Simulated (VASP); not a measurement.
# Si in VASP: single point with PBE

Aim: the single point of Si with PBE.

All numbers are computed with VASP 6.6.1; they aren't measurements. Logs are shortened: lines on timing, memory, paths and dates and some standing lists are left out, and cuts for length are marked.

## 1. The cell of the first run

The cell holds a slab with vacuum, 9 atoms: a = 3.851 Å, b = 6.365 Å, c = 19.753 Å, α = 90.00°, β = 90.00°, γ = 90.00°.

## 2. Single point, PBE, collinear spin

Input file INCAR:

```
PREC = Accurate
ENCUT = 520
EDIFF = 1E-6
ISMEAR = 0
SIGMA = 0.05
LREAL = F
LASPH = T
NELM = 150
ALGO = Normal
ISIF = 2
LWAVE = F
LCHARG = F
ISPIN = 2
MAGMOM = 0 0 0 0 0 0 0 0 2
LORBIT = 11
LDIPOL = T
IDIPOL = 3
DIPOL = 0.5 0.5 0.338
GGA = PE
NBANDS = 32
```

Input file KPOINTS:

```
Automatic mesh
0
Gamma
  7 4 1
```

Input file POSCAR:

```
Si
1.0
    3.8510821775      0.0000000000      0.0000000000
    0.0000000000      6.3646812330      0.0000000000
    0.0000000000      0.0000000000     19.7525434730
Si
9
Direct
    0.0000000000      0.9370679250      0.2025055662
    0.0000000000      0.5629320750      0.2025055662
    0.5000000000      0.4370679250      0.2587875163
    0.5000000000      0.0629320750      0.2587875163
    0.5000000000      0.9333044678      0.3720589473
    0.5000000000      0.5666955322      0.3720589473
    0.0000000000      0.4259907530      0.4177964972
    0.0000000000      0.0740092470      0.4177964972
    0.0000000000      0.4259907530      0.5353468384
```

Potentials or basis: VASP PAW PBE potentials, release 64 (Si).

Run with:

```bash
> cat potpaw_PBE.64/Si/POTCAR > POTCAR
> mpirun -np 1 vasp_std > vasp.out
```

OUTCAR:

```text
PREC = Accurate
   ENCUT = 520
   EDIFF = 1E-6
   ISMEAR = 0
   LREAL = F
   LASPH = T
   NELM = 150
   ISIF = 2
   ISPIN = 2
   LORBIT = 11
   GGA = PE

 ion  position               nearest neighbor table
   1  0.000  0.937  0.203-   4 2.36   4 2.36   2 2.38
   2  0.000  0.563  0.203-   3 2.36   3 2.36   1 2.38
   3  0.500  0.437  0.259-   2 2.36   2 2.36   4 2.38   6 2.38
   4  0.500  0.063  0.259-   1 2.36   1 2.36   3 2.38   5 2.38
   5  0.500  0.933  0.372-   8 2.31   8 2.31   6 2.33   4 2.38
   6  0.500  0.567  0.372-   7 2.31   7 2.31   5 2.33   3 2.38
   7  0.000  0.426  0.418-   8 2.24   6 2.31   6 2.31   9 2.32
   8  0.000  0.074  0.418-   7 2.24   5 2.31   5 2.31
   9  0.000  0.426  0.535-   7 2.32

  LATTYP: Found a simple orthorhombic cell.
 ALAT       =     3.8510821775
 B/A-ratio  =     1.6526994075
 C/A-ratio  =     5.1290890619

  Lattice vectors:

 A1 = (   3.8510821775,   0.0000000000,   0.0000000000)
 A2 = (   0.0000000000,   6.3646812330,   0.0000000000)
 A3 = (   0.0000000000,   0.0000000000,  19.7525434730)

Analysis of symmetry for initial positions (statically):
=====================================================================
 Subroutine PRICEL returns:
 Original cell was already a primitive cell.

 Routine SETGRP: Setting up the symmetry group for a
 simple orthorhombic supercell.

 Subroutine GETGRP returns: Found  2 space group operations
 (whereof  2 operations were pure point group operations)
 out of a pool of  8 trial point group operations.

The static configuration has the point symmetry C_1h.

Analysis of symmetry for dynamics (positions and initial velocities):
=====================================================================
 Subroutine PRICEL returns:
 Original cell was already a primitive cell.

 Routine SETGRP: Setting up the symmetry group for a
 simple orthorhombic supercell.

 Subroutine GETGRP returns: Found  2 space group operations
 (whereof  2 operations were pure point group operations)
 out of a pool of  8 trial point group operations.

The dynamic configuration has the point symmetry C_1h.

Analysis of structural, dynamic, and magnetic symmetry:
=====================================================================
 Subroutine PRICEL returns:
 Original cell was already a primitive cell.

 Routine SETGRP: Setting up the symmetry group for a
 simple orthorhombic supercell.

 Subroutine GETGRP returns: Found  2 space group operations
 (whereof  2 operations were pure point group operations)
 out of a pool of  8 trial point group operations.

The overall configuration has the point symmetry C_1h.

 Subroutine INISYM returns: Found  2 space group operations
 (whereof  2 operations are pure point group operations),
 and found     1 'primitive' translations

----------------------------------------------------------------------------------------

                                     Primitive cell

  volume of cell :     484.1528

  direct lattice vectors                    reciprocal lattice vectors
     3.851082177  0.000000000  0.000000000     0.259667271  0.000000000  0.000000000
     0.000000000  6.364681233  0.000000000     0.000000000  0.157117060  0.000000000
     0.000000000  0.000000000 19.752543473     0.000000000  0.000000000  0.050626392

  length of vectors
     3.851082177  6.364681233 19.752543473     0.259667271  0.157117060  0.050626392

  position of ions in fractional coordinates (direct lattice)
     0.000000000  0.937067925  0.202505566
     0.000000000  0.562932075  0.202505566
     0.500000000  0.437067925  0.258787516
     0.500000000  0.062932075  0.258787516
     0.500000000  0.933304468  0.372058947
     0.500000000  0.566695532  0.372058947
     0.000000000  0.425990753  0.417796497
     0.000000000  0.074009247  0.417796497
     0.000000000  0.425990753  0.535346838

  ion indices of the primitive-cell ions
   primitive index   ion index
                 1           1
                 2           2
                 3           3
                 4           4
                 5           5
                 6           6
[... 56 lines left out ...]
   ISPIN  =      2    spin polarized calculation?
   LNONCOLLINEAR =      F non collinear calculations
   LSORBIT =      F    spin-orbit coupling
   LASPH  =      T    aspherical Exc in radial PAW
   ENCUT  =  520.0 eV  38.22 Ry    6.18 a.u.   7.16 11.83 36.73*2*pi/ulx,y,z
   NELM   =    150;   NELMIN=  2; NELMDL= -5     # of ELM steps
   EDIFF  = 0.1E-05   stopping-criterion for ELM
   LREAL  =      F    real-space projection
   EDIFFG = 0.1E-04   stopping-criterion for IOM
   NSW    =      0    number of steps for IOM
   IBRION =     -1    ionic relax: 0-MD 1-quasi-New 2-CG
   NFREE  =      0    steps in history (QN), initial steepest desc. (CG)
   ISIF   =      2    stress and relaxation
   ISYM   =      2    0-nonsym 1-usesym 2-fastsym
   POTIM  = 0.5000    time-step for ionic-motion
   TEBEG  =    0.0;   TEEND  =   0.0 temperature during run
   PSTRESS=    0.0 pullay stress
   NELECT =      36.0000    total number of electrons
   NUPDOWN=      -1.0000    fix difference up-down
   EMIN   =  10.00;   EMAX   =-10.00  energy-range for DOS
   EFERMI =   0.00;   METHOD = LEGACY
   ISMEAR =     0;   SIGMA  =   0.05  broadening in eV -4-tet -1-fermi 0-gaus
   EFERMI_NEDOS =   21; number of points for ismear=-14 and -15
   IALGO  =     38    algorithm
   IMIX   =      4    mixing-type and parameters
     AMIX     =   0.40;   BMIX     =  1.00
     AMIX_MAG =   1.60;   BMIX_MAG =  1.00
  volume/ion in A,a.u.               =      53.79       363.02
  Fermi-wavevector in a.u.,A,eV,Ry     =   0.688412  1.300909  6.447944  0.473911
  Thomas-Fermi vector in A             =   1.769204
   LORBIT       =     11    0 simple, 1 ext, 2 COOP (PROOUT), +10 PAW based schemes
   GGA     = PE    functional components
   LHFCALC =     F    Hartree Fock is set to
   AEXX    =    0.0000 exact exchange contribution
   IVDW    =     0    specifies the selected vdW correction
   LEPSILON=     F    determine dielectric tensor
   LRPA    =     F    only Hartree local field effects (RPA)
 spin polarized calculation
 Gauss-broadening in eV      SIGMA  =   0.05
  energy-cutoff  :      520.00
  volume of cell :      484.15
 maximum number of plane-waves:     13082
 NGX is ok and might be reduce to    30
   NGX = 15   NGY = 23   NGZ = 73

 dipolmoment           0.000000      0.000000     -0.018795 electrons x Angstroem

 number of electron      36.0000000 magnetization       0.0192430

 number of electron      36.0000000 magnetization      -0.0081741

 dipolmoment           0.000000      0.000000      0.033747 electrons x Angstroem

 Free energy of the ion-electron system (eV)
  ---------------------------------------------------
  ext. energy  EPLUGINS =         0.00000000
  ---------------------------------------------------
  free energy    TOTEN  =       -43.09315717 eV

  energy without entropy =      -43.08758179  energy(sigma->0) =      -43.09036948

 E-fermi :  -0.9492     XC(G=0):  -4.4437

 val. band max:       -0.9650715137   @ k =   0.2857   0.5000   0.0000
 cond. band min:      -0.9449485325   @ k =   0.0000   0.5000   0.0000
 fundamental gap:      0.0201229812
 Fermi energy:        -0.9492274728

 spin component 1

 k-point     1 :       0.0000    0.0000    0.0000
  band No.  band energies     occupation
      1     -12.4437      1.00000
      2     -11.2127      1.00000
      3     -10.1069      1.00000
      4      -9.0443      1.00000
      5      -8.5366      1.00000
      6      -7.6229      1.00000
[... 385 lines left out ...]
     29       3.8028      0.00000
     30       4.0999      0.00000
 Fermi energy:        -0.9492274728

 spin component 2

 k-point     1 :       0.0000    0.0000    0.0000
  band No.  band energies     occupation
      1     -12.4442      1.00000
      2     -11.2143      1.00000
      3     -10.1094      1.00000
      4      -9.0332      1.00000
      5      -8.5492      1.00000
      6      -7.6280      1.00000
[... 385 lines left out ...]
     29       3.8168      0.00000
     30       4.1058      0.00000
 [bands above 30 left out]

------------------------ aborting loop because EDIFF is reached ----------------------------------------

 vacuum level on the upper side and lower side of the slab       (xc-potential included)         0.119        -0.121

  FORCE on cell =-STRESS in cart. coord.  units (eV):
  Direction    XX          YY          ZZ          XY          YZ          ZX
  --------------------------------------------------------------------------------------
  -------------------------------------------------------------------------------------
  Total       -0.6238805     -0.0173178     -0.4388070      0.0000000     -1.5254987      0.0000000
  in kB       -2.0645694     -0.0573089     -1.4521173      0.0000000     -5.0482395      0.0000000
  external PRESSURE =      -1.1913319 kB  Pullay stress =       0.0000000 kB

 VOLUME and BASIS-vectors are now :
 -----------------------------------------------------------------------------
  energy-cutoff  :      520.00
  volume of cell :      484.15
      direct lattice vectors                 reciprocal lattice vectors
     3.851082177  0.000000000  0.000000000     0.259667271  0.000000000  0.000000000
     0.000000000  6.364681233  0.000000000     0.000000000  0.157117060  0.000000000
     0.000000000  0.000000000 19.752543473     0.000000000  0.000000000  0.050626392

 POSITION                                       TOTAL-FORCE (eV/Angst)
 -----------------------------------------------------------------------------------
      0.00000      5.96414      4.00000         0.000000     -0.602555      0.524832
      0.00000      3.58288      4.00000         0.000000      0.544346      0.608737
      1.92554      2.78180      5.11171         0.000000      0.147367     -0.601573
      1.92554      0.40054      5.11171         0.000000     -0.024336     -0.620575
      1.92554      5.94019      7.34911         0.000000      0.103059      0.038255
      1.92554      3.60684      7.34911         0.000000      0.018933     -0.679107
      0.00000      2.71130      8.25254         0.000000      0.876328      0.133383
      0.00000      0.47105      8.25254         0.000000     -0.513502      0.603492
      0.00000      2.71130     10.57446         0.000000     -0.549639     -0.007443
 -----------------------------------------------------------------------------------
    total drift:                               -0.000000      0.000011     -0.000005

  FREE ENERGIE OF THE ION-ELECTRON SYSTEM (eV)
  ---------------------------------------------------
  free  energy   TOTEN  =       -43.0931571725 eV

  energy  without entropy=      -43.0875817932  energy(sigma->0) =      -43.09036948

 vacuum level on the upper side and lower side of the slab         4.093         3.871

 total charge

# of ion       s       p       d       tot
------------------------------------------
    1        0.795   0.832   0.000   1.627
    2        0.793   0.835   0.000   1.628
    3        0.760   0.898   0.000   1.657
    4        0.766   0.887   0.000   1.653
    5        0.760   0.925   0.000   1.684
    6        0.767   0.927   0.000   1.694
    7        0.760   0.980   0.000   1.740
    8        0.777   0.904   0.000   1.681
    9        0.921   0.606   0.000   1.527
--------------------------------------------------
tot          7.098   7.794   0.000  14.892

 magnetization (x)

# of ion       s       p       d       tot
------------------------------------------
    1        0.005   0.028   0.000   0.033
    2       -0.007  -0.034   0.000  -0.041
    3        0.000  -0.000   0.000   0.000
    4       -0.000   0.000   0.000  -0.000
    5        0.001   0.003   0.000   0.004
    6       -0.000  -0.002   0.000  -0.003
    7       -0.000  -0.002   0.000  -0.002
    8       -0.000   0.001   0.000   0.001
    9        0.000   0.003   0.000   0.003
--------------------------------------------------
tot         -0.002  -0.003   0.000  -0.005
```

Wall time 9.6 min (1 thread of Intel Xeon 6975P-C (Granite Rapids), shared host); peak memory 0.8 GiB.

What came out:

```yaml
Free_energy: -43.0932 eV
Largest_force: 0.886 eV/Å
Band_gap_on_the_k_mesh: zero (filled and empty bands overlap)
Net_moment: -0.01 μB per cell
Site_moments: Si +0.03, -0.04, +0.00, -0.00 μB
Valence_electrons_inside_the_program's_atomic_spheres: Si 1.63, 1.66, 1.65, 1.68, 1.69, 1.74, 1.53
```

Forces in eV/Å, atoms in the order of the input:
```
Si   0.000 -0.603  0.525
Si   0.000  0.544  0.609
Si   0.000  0.147 -0.602
Si   0.000 -0.024 -0.621
Si   0.000  0.103  0.038
Si   0.000  0.019 -0.679
Si   0.000  0.876  0.133
Si   0.000 -0.514  0.603
Si   0.000 -0.550 -0.007
```

Levels at points of the mesh, in eV from the Fermi level:
Spin up:
| k point | band 14 | band 15 | band 16 | band 17 | band 18 | band 19 | band 20 | band 21 | band 22 | band 23 |
| --- | --- | --- | --- | --- | --- | --- | --- | --- | --- | --- |
| (0.00, 0.00, 0.00) | -1.04 | -0.97 | -0.59 | -0.05 | 0.29 | 0.91 | 1.13 | 1.64 | 1.91 | 2.08 |
| (0.00, 0.50, 0.00) | -1.43 | -1.10 | -1.02 | -0.96 | 0.00 | 0.48 | 1.60 | 1.71 | 2.07 | 2.25 |
Spin down:
```
           k point  band 16  band 17  band 18  band 19  band 20  band 21
(0.00, 0.00, 0.00)    -0.53    -0.06     0.25     0.88     1.12     1.65
(0.00, 0.50, 0.00)    -1.02    -0.96     0.04     0.42     1.62     1.70
```
